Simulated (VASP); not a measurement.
# TiOs (P4/mmm) in VASP: further runs

TiOs is run at these levels: PBEsol; tasks: single point.

Everything below comes from runs of VASP 6.6.1. Logs are shortened: lines on timing, memory, paths and dates and some standing lists are left out, and cuts for length are marked.

### 1 The cell of the first run

Symmetry: P4/mmm, No. 123, tetragonal system. Conventional cell: a = 3.080 Å, b = 3.080 Å, c = 3.111 Å, α = 90.00°, β = 90.00°, γ = 90.00°. Within 3.5 Å of Ti (site symmetry 4/mmm) lie 8 Os at 2.68 Å and 6 Ti at 3.08 to 3.11 Å. Within 3.5 Å of Os (site symmetry 4/mmm) lie 8 Ti at 2.68 Å and 6 Os at 3.08 to 3.11 Å.

### 2 Single point, PBEsol (zz strain of +1 %)

INCAR

```
PREC = Accurate
ENCUT = 520
EDIFF = 1E-6
ISMEAR = -1
SIGMA = 0.03
LREAL = False
LASPH = True
NELM = 60
ALGO = Normal
ISIF = 2
LWAVE = False
LCHARG = False
GGA = PS
NBANDS = 17
```

KPOINTS

```
regular mesh
0
Gamma
  13 13 13
```

POSCAR

```
TiOs
1.0
    3.0800000000      0.0000000000      0.0000000000
    0.0000000000      3.0800000000      0.0000000000
    0.0000000000      0.0000000000      3.1108000000
Ti Os
1 1
Direct
    0.5000000000      0.5000000000      0.5000000000
    0.0000000000      0.0000000000      0.0000000000
```

Potentials or basis: VASP PAW PBE potentials, release 64 (Ti_sv, Os).

Started as:

```
cat potpaw_PBE.64/Ti_sv/POTCAR potpaw_PBE.64/Os/POTCAR > POTCAR
mpirun -np 1 vasp_std > vasp.out
```

OUTCAR:

```text
PREC = Accurate
   ENCUT = 520
   EDIFF = 1E-6
   ISMEAR = -1
   LREAL = False
   LASPH = True
   NELM = 60
   ISIF = 2
   GGA = PS

 ion  position               nearest neighbor table
   1  0.500  0.500  0.500-   2 2.68   2 2.68   2 2.68   2 2.68   2 2.68   2 2.68   2 2.68   2 2.68

   2  0.000  0.000  0.000-   1 2.68   1 2.68   1 2.68   1 2.68   1 2.68   1 2.68   1 2.68   1 2.68

  LATTYP: Found a simple tetragonal cell.
 ALAT       =     3.0800000000
 C/A-ratio  =     1.0100000000

  Lattice vectors:

 A1 = (   3.0800000000,   0.0000000000,   0.0000000000)
 A2 = (   0.0000000000,   3.0800000000,   0.0000000000)
 A3 = (   0.0000000000,   0.0000000000,   3.1108000000)

Analysis of symmetry for initial positions (statically):
=====================================================================
 Subroutine PRICEL returns:
 Original cell was already a primitive cell.

 Routine SETGRP: Setting up the symmetry group for a
 simple tetragonal supercell.

 Subroutine GETGRP returns: Found 16 space group operations
 (whereof 16 operations were pure point group operations)
 out of a pool of 16 trial point group operations.

The static configuration has the point symmetry D_4h.

Analysis of symmetry for dynamics (positions and initial velocities):
=====================================================================
 Subroutine PRICEL returns:
 Original cell was already a primitive cell.

 Routine SETGRP: Setting up the symmetry group for a
 simple tetragonal supercell.

 Subroutine GETGRP returns: Found 16 space group operations
 (whereof 16 operations were pure point group operations)
 out of a pool of 16 trial point group operations.

The dynamic configuration has the point symmetry D_4h.

 Subroutine INISYM returns: Found 16 space group operations
 (whereof 16 operations are pure point group operations),
 and found     1 'primitive' translations

----------------------------------------------------------------------------------------

                                     Primitive cell

  volume of cell :      29.5103

  direct lattice vectors                    reciprocal lattice vectors
     3.080000000  0.000000000  0.000000000     0.324675325  0.000000000  0.000000000
     0.000000000  3.080000000  0.000000000     0.000000000  0.324675325  0.000000000
     0.000000000  0.000000000  3.110800000     0.000000000  0.000000000  0.321460718

  length of vectors
     3.080000000  3.080000000  3.110800000     0.324675325  0.324675325  0.321460718

  position of ions in fractional coordinates (direct lattice)
     0.500000000  0.500000000  0.500000000
     0.000000000  0.000000000  0.000000000

  ion indices of the primitive-cell ions
   primitive index   ion index
                 1           1
                 2           2

----------------------------------------------------------------------------------------

 KPOINTS: regular mesh

Automatic generation of k-mesh.
 Grid dimensions read from file:
 generate k-points for:   13   13   13

 Generating k-lattice:

  Cartesian coordinates                     Fractional coordinates (reciprocal lattice)
     0.024975025  0.000000000  0.000000000     0.076923077  0.000000000  0.000000000
     0.000000000  0.024975025  0.000000000     0.000000000  0.076923077  0.000000000
     0.000000000  0.000000000  0.024727748     0.000000000  0.000000000  0.076923077

  Length of vectors
     0.024975025  0.024975025  0.024727748

  Shift w.r.t. Gamma in fractional coordinates (k-lattice)
     0.000000000  0.000000000  0.000000000

 Subroutine IBZKPT returns following result:
 ===========================================

 Found    196 irreducible k-points:

 Following reciprocal coordinates:
            Coordinates               Weight
  0.000000  0.000000  0.000000      1.000000
  0.076923  0.000000  0.000000      4.000000
  0.153846  0.000000  0.000000      4.000000
  0.230769  0.000000  0.000000      4.000000
  0.307692  0.000000  0.000000      4.000000
  0.384615  0.000000  0.000000      4.000000
[... 16 lines left out ...]
  0.307692  0.307692  0.000000      4.000000
  0.384615  0.307692  0.000000      8.000000
 [... further k-points ...]
   k-points           NKPTS =    196   k-points in BZ     NKDIM =    196   number of bands    NBANDS=     17
   number of dos      NEDOS =    301   number of ions     NIONS =      2
   total plane-waves  NPLWV =  13824
   dimension x,y,z NGX =    24 NGY =   24 NGZ =   24
   dimension x,y,z NGXF=    48 NGYF=   48 NGZF=   48
   ions per type =               1   1
   NGX,Y,Z   is equivalent  to a cutoff of  12.95, 12.95, 12.83 a.u.
   NGXF,Y,Z  is equivalent  to a cutoff of  25.91, 25.91, 25.65 a.u.
 SYSTEM =  unknown system
   PREC   = accura    normal or accurate (medium, high low for compatibility)
   ISTART =      0    job   : 0-new  1-cont  2-samecut
   ICHARG =      2    charge: 1-file 2-atom 10-const
   ISPIN  =      1    spin polarized calculation?
   LNONCOLLINEAR =      F non collinear calculations
   LSORBIT =      F    spin-orbit coupling
   LASPH  =      T    aspherical Exc in radial PAW
   ENCUT  =  520.0 eV  38.22 Ry    6.18 a.u.   5.73  5.73  5.78*2*pi/ulx,y,z
   NELM   =     60;   NELMIN=  2; NELMDL= -5     # of ELM steps
   EDIFF  = 0.1E-05   stopping-criterion for ELM
   LREAL  =      F    real-space projection
   EDIFFG = 0.1E-04   stopping-criterion for IOM
   NSW    =      0    number of steps for IOM
   IBRION =     -1    ionic relax: 0-MD 1-quasi-New 2-CG
   NFREE  =      0    steps in history (QN), initial steepest desc. (CG)
   ISIF   =      2    stress and relaxation
   ISYM   =      2    0-nonsym 1-usesym 2-fastsym
   POTIM  = 0.5000    time-step for ionic-motion
   TEBEG  =    0.0;   TEEND  =   0.0 temperature during run
   PSTRESS=    0.0 pullay stress
   NELECT =      20.0000    total number of electrons
   NUPDOWN=      -1.0000    fix difference up-down
   EMIN   =  10.00;   EMAX   =-10.00  energy-range for DOS
   EFERMI =   0.00;   METHOD = LEGACY
   ISMEAR =    -1;   SIGMA  =   0.03  broadening in eV -4-tet -1-fermi 0-gaus
   EFERMI_NEDOS =   21; number of points for ismear=-14 and -15
   IALGO  =     38    algorithm
   IMIX   =      4    mixing-type and parameters
     AMIX     =   0.40;   BMIX     =  1.00
     AMIX_MAG =   1.60;   BMIX_MAG =  1.00
  volume/ion in A,a.u.               =      14.76        99.57
  Fermi-wavevector in a.u.,A,eV,Ry     =   1.438005  2.717435 28.134912  2.067858
  Thomas-Fermi vector in A             =   2.557020
   LORBIT       =      0    0 simple, 1 ext, 2 COOP (PROOUT), +10 PAW based schemes
   GGA     = PS    functional components
   LHFCALC =     F    Hartree Fock is set to
   AEXX    =    0.0000 exact exchange contribution
   IVDW    =     0    specifies the selected vdW correction
   LEPSILON=     F    determine dielectric tensor
   LRPA    =     F    only Hartree local field effects (RPA)
 non-spin polarized calculation
  energy-cutoff  :      520.00
  volume of cell :       29.51
 maximum number of plane-waves:       812
 NGX is ok and might be reduce to    24
   NGX = 11   NGY = 11   NGZ = 11

 number of electron      20.0000003 magnetization

 Free energy of the ion-electron system (eV)
  ---------------------------------------------------
  ext. energy  EPLUGINS =         0.00000000
  ---------------------------------------------------
  free energy    TOTEN  =       -22.00417958 eV

  energy without entropy =      -22.00332160  energy(sigma->0) =      -22.00375059

 E-fermi :   9.1450     XC(G=0): -13.1712

 val. band max:        9.1442578192   @ k =   0.4615   0.0000   0.3846
 cond. band min:       9.1954495440   @ k =   0.0769   0.0769   0.3846
 fundamental gap:      0.0511917249
 Fermi energy:         9.1450179078

 k-point     1 :       0.0000    0.0000    0.0000
  band No.  band energies     occupation
      1     -47.6586      2.00000
      2     -23.9053      2.00000
      3     -23.8972      2.00000
      4     -23.8972      2.00000
      5       0.6340      2.00000
      6       3.9086      2.00000
[... 9 lines left out ...]
     16      17.8264      0.00000
     17      18.1284      0.00000

 k-point     2 :       0.0769    0.0000    0.0000
  band No.  band energies     occupation
      1     -47.6571      2.00000
      2     -23.9115      2.00000
      3     -23.9049      2.00000
      4     -23.8968      2.00000
      5       0.7632      2.00000
      6       3.9739      2.00000
[... 9 lines left out ...]
     16      17.6485      0.00000
     17      18.2664      0.00000

 k-point     3 :       0.1538    0.0000    0.0000
  band No.  band energies     occupation
      1     -47.6530      2.00000
      2     -23.9511      2.00000
      3     -23.9039      2.00000
      4     -23.8957      2.00000
      5       1.1381      2.00000
      6       4.1558      2.00000
[... 9 lines left out ...]
     16      16.5025      0.00000
     17      19.3594      0.00000

 k-point     4 :       0.2308    0.0000    0.0000
  band No.  band energies     occupation
      1     -47.6472      2.00000
      2     -24.0064      2.00000
      3     -23.9025      2.00000
      4     -23.8942      2.00000
      5       1.7180      2.00000
      6       4.4438      2.00000
[... 9 lines left out ...]
     16      15.1459      0.00000
     17      20.7893      0.00000
[... 343 lines left out ...]
      1     -47.6252      2.00000
      2     -24.1155      2.00000
      3     -23.9783      2.00000
      4     -23.8878      2.00000
      5       3.8466      2.00000
      6       4.7970      2.00000
[... 9 lines left out ...]
     16      12.8905      0.00000
     17      20.4259      0.00000

 k-point    23 :       0.3077    0.3077    0.0000
  band No.  band energies     occupation
      1     -47.6273      2.00000
      2     -24.0476      2.00000
      3     -24.0276      2.00000
      4     -23.8877      2.00000
      5       3.3937      2.00000
      6       4.7496      2.00000
[... 9 lines left out ...]
     16      14.8716      0.00000
     17      18.4564      0.00000

 k-point    24 :       0.3846    0.3077    0.0000
  band No.  band energies     occupation
      1     -47.6233      2.00000
      2     -24.0802      2.00000
      3     -24.0288      2.00000
      4     -23.8839      2.00000
      5       3.6320      2.00000
      6       4.5451      2.00000
[... 9 lines left out ...]
     16      13.8444      0.00000
     17      18.6875      0.00000

 [... further k-points ...]

------------------------ aborting loop because EDIFF is reached ----------------------------------------

  FORCE on cell =-STRESS in cart. coord.  units (eV):
  Direction    XX          YY          ZZ          XY          YZ          ZX
  --------------------------------------------------------------------------------------
  -------------------------------------------------------------------------------------
  Total       -1.1196846     -1.1196846     -1.7121547      0.0000000      0.0000000      0.0000000
  in kB      -60.7900875    -60.7900875    -92.9565653      0.0000000      0.0000000      0.0000000
  external PRESSURE =     -71.5122468 kB  Pullay stress =       0.0000000 kB

 VOLUME and BASIS-vectors are now :
 -----------------------------------------------------------------------------
  energy-cutoff  :      520.00
  volume of cell :       29.51
      direct lattice vectors                 reciprocal lattice vectors
     3.080000000  0.000000000  0.000000000     0.324675325  0.000000000  0.000000000
     0.000000000  3.080000000  0.000000000     0.000000000  0.324675325  0.000000000
     0.000000000  0.000000000  3.110800000     0.000000000  0.000000000  0.321460718

 POSITION                                       TOTAL-FORCE (eV/Angst)
 -----------------------------------------------------------------------------------
      1.54000      1.54000      1.55540         0.000000      0.000000      0.000000
      0.00000      0.00000      0.00000         0.000000      0.000000      0.000000
 -----------------------------------------------------------------------------------
    total drift:                                0.000000      0.000000     -0.000000

  FREE ENERGIE OF THE ION-ELECTRON SYSTEM (eV)
  ---------------------------------------------------
  free  energy   TOTEN  =       -22.0041795808 eV

  energy  without entropy=      -22.0033215961  energy(sigma->0) =      -22.00375059
```

Run time: 32 s. Hardware: 1 thread of Intel Xeon 6975P-C (Granite Rapids), shared host; peak memory 0.22 GiB.

Results:

| Property | Result |
| --- | --- |
| Free energy | -22.0042 eV |
| Pressure | -7.2 GPa |
| Band gap on the k mesh | zero (bands 10 and 11 overlap by 1.00 eV) |

Caveat: the cell differs from its parent crystal (zz strain of +1 %); the cell stands under tension; the PAW data sets were made with another functional, which shifts forces and pressure a little; spin-orbit coupling is left out, which moves the levels of the heavy elements.

### 3 Single point, PBEsol (zz strain of +2 %)

INCAR

```
SYSTEM = TiOs
  ALGO = Normal
  EDIFF = 1E-6
  ENCUT = 520
  GGA = PS
  ISIF = 2
  ISMEAR = -1
  LASPH = .True.
  LCHARG = .False.
  LREAL = .False.
  LWAVE = .False.
  NBANDS = 17
  NELM = 80
  PREC = Accurate
  SIGMA = 0.03
```

KPOINTS

```
k-points
0
Gamma
  13 13 13
  0 0 0
```

Changes to POSCAR since step 2:

```diff
@@ -4,3 +4,3 @@
     0.0000000000      3.0800000000      0.0000000000
-    0.0000000000      0.0000000000      3.1108000000
+    0.0000000000      0.0000000000      3.1416000000
 Ti Os
```

Potentials or basis: VASP PAW PBE potentials, release 64 (Ti_sv, Os).

Started as:

```
cat potpaw_PBE.64/Ti_sv/POTCAR potpaw_PBE.64/Os/POTCAR > POTCAR
mpirun -np 1 vasp_std > vasp.out
```

Run time: 30 s. Hardware: 1 thread of Intel Xeon 6975P-C (Granite Rapids), shared host; peak memory 0.22 GiB.

It converged, with:

```yaml
Free_energy: -21.9836 eV
Pressure: -9.4 GPa
Band_gap_on_the_k_mesh: zero (bands 10 and 11 overlap by 1.03 eV)
```

Stress tensor (GPa, compression positive):
```
 -7.34   0.00   0.00
  0.00  -7.34   0.00
  0.00   0.00 -13.53
```

Levels at points of the mesh, in eV from the Fermi level:
```csv
k point,band 7,band 8,band 9,band 10,band 11,band 12,band 13,band 14
"(0.00, 0.00, 0.00)",-5.13,-1.37,-1.37,-1.17,1.68,1.90,3.54,3.59
```

Caveat: the cell differs from its parent crystal (zz strain of +2 %); the stress differs along the axes, from -14 to -7 GPa; the PAW data sets were made with another functional, which shifts forces and pressure a little; spin-orbit coupling is left out, which moves the levels of the heavy elements.

### 4 Single point, PBEsol (equal xx and yy strain of +1 %)

INCAR

```
ALGO = Normal
EDIFF = 1E-6
ENCUT = 520
GGA = PS
ISIF = 2
ISMEAR = -1
LASPH = True
LCHARG = True
LELF = True
LREAL = False
LVHAR = True
LWAVE = False
NBANDS = 17
NELM = 80
PREC = Accurate
SIGMA = 0.03
```

KPOINTS

```
k-points
0
Gamma
  13 13 13
```

POSCAR

```
TiOs
1.0
    3.1108000000      0.0000000000      0.0000000000
    0.0000000000      3.1108000000      0.0000000000
    0.0000000000      0.0000000000      3.0800000000
Ti Os
1 1
Direct
    0.5000000000      0.5000000000      0.5000000000
    0.0000000000      0.0000000000      0.0000000000
```

Started as:

```
cat potpaw_PBE.64/Ti_sv/POTCAR potpaw_PBE.64/Os/POTCAR > POTCAR
mpirun -np 1 vasp_std > vasp.out
```

It took 32 s on 1 thread of Intel Xeon 6975P-C (Granite Rapids), shared host; peak memory 0.22 GiB.

The run converged. Its results:

| Quantity | Value |
| --- | --- |
| Free energy | -21.9891 eV |
| Pressure | -9.5 GPa |
| Band gap on the k mesh | zero (bands 10 and 11 overlap by 0.94 eV) |

Stress tensor (GPa, compression positive):
```
-10.55   0.00   0.00
  0.00 -10.55   0.00
  0.00   0.00  -7.33
```

Levels at points of the mesh, in eV from the Fermi level:
```csv
k point,band 7,band 8,band 9,band 10,band 11,band 12,band 13,band 14
"(0.00, 0.00, 0.00)",-5.14,-1.37,-1.27,-1.27,1.74,1.85,3.56,3.56
```

Caveat: the cell differs from its parent crystal (equal xx and yy strain of +1 %); the cell stands under tension; the PAW data sets were made with another functional, which shifts forces and pressure a little; spin-orbit coupling is left out, which moves the levels of the heavy elements.

(Continued in part 2 of 2.)

The gap in the log of VASP goes by the Fermi energy; the results here count the filled bands.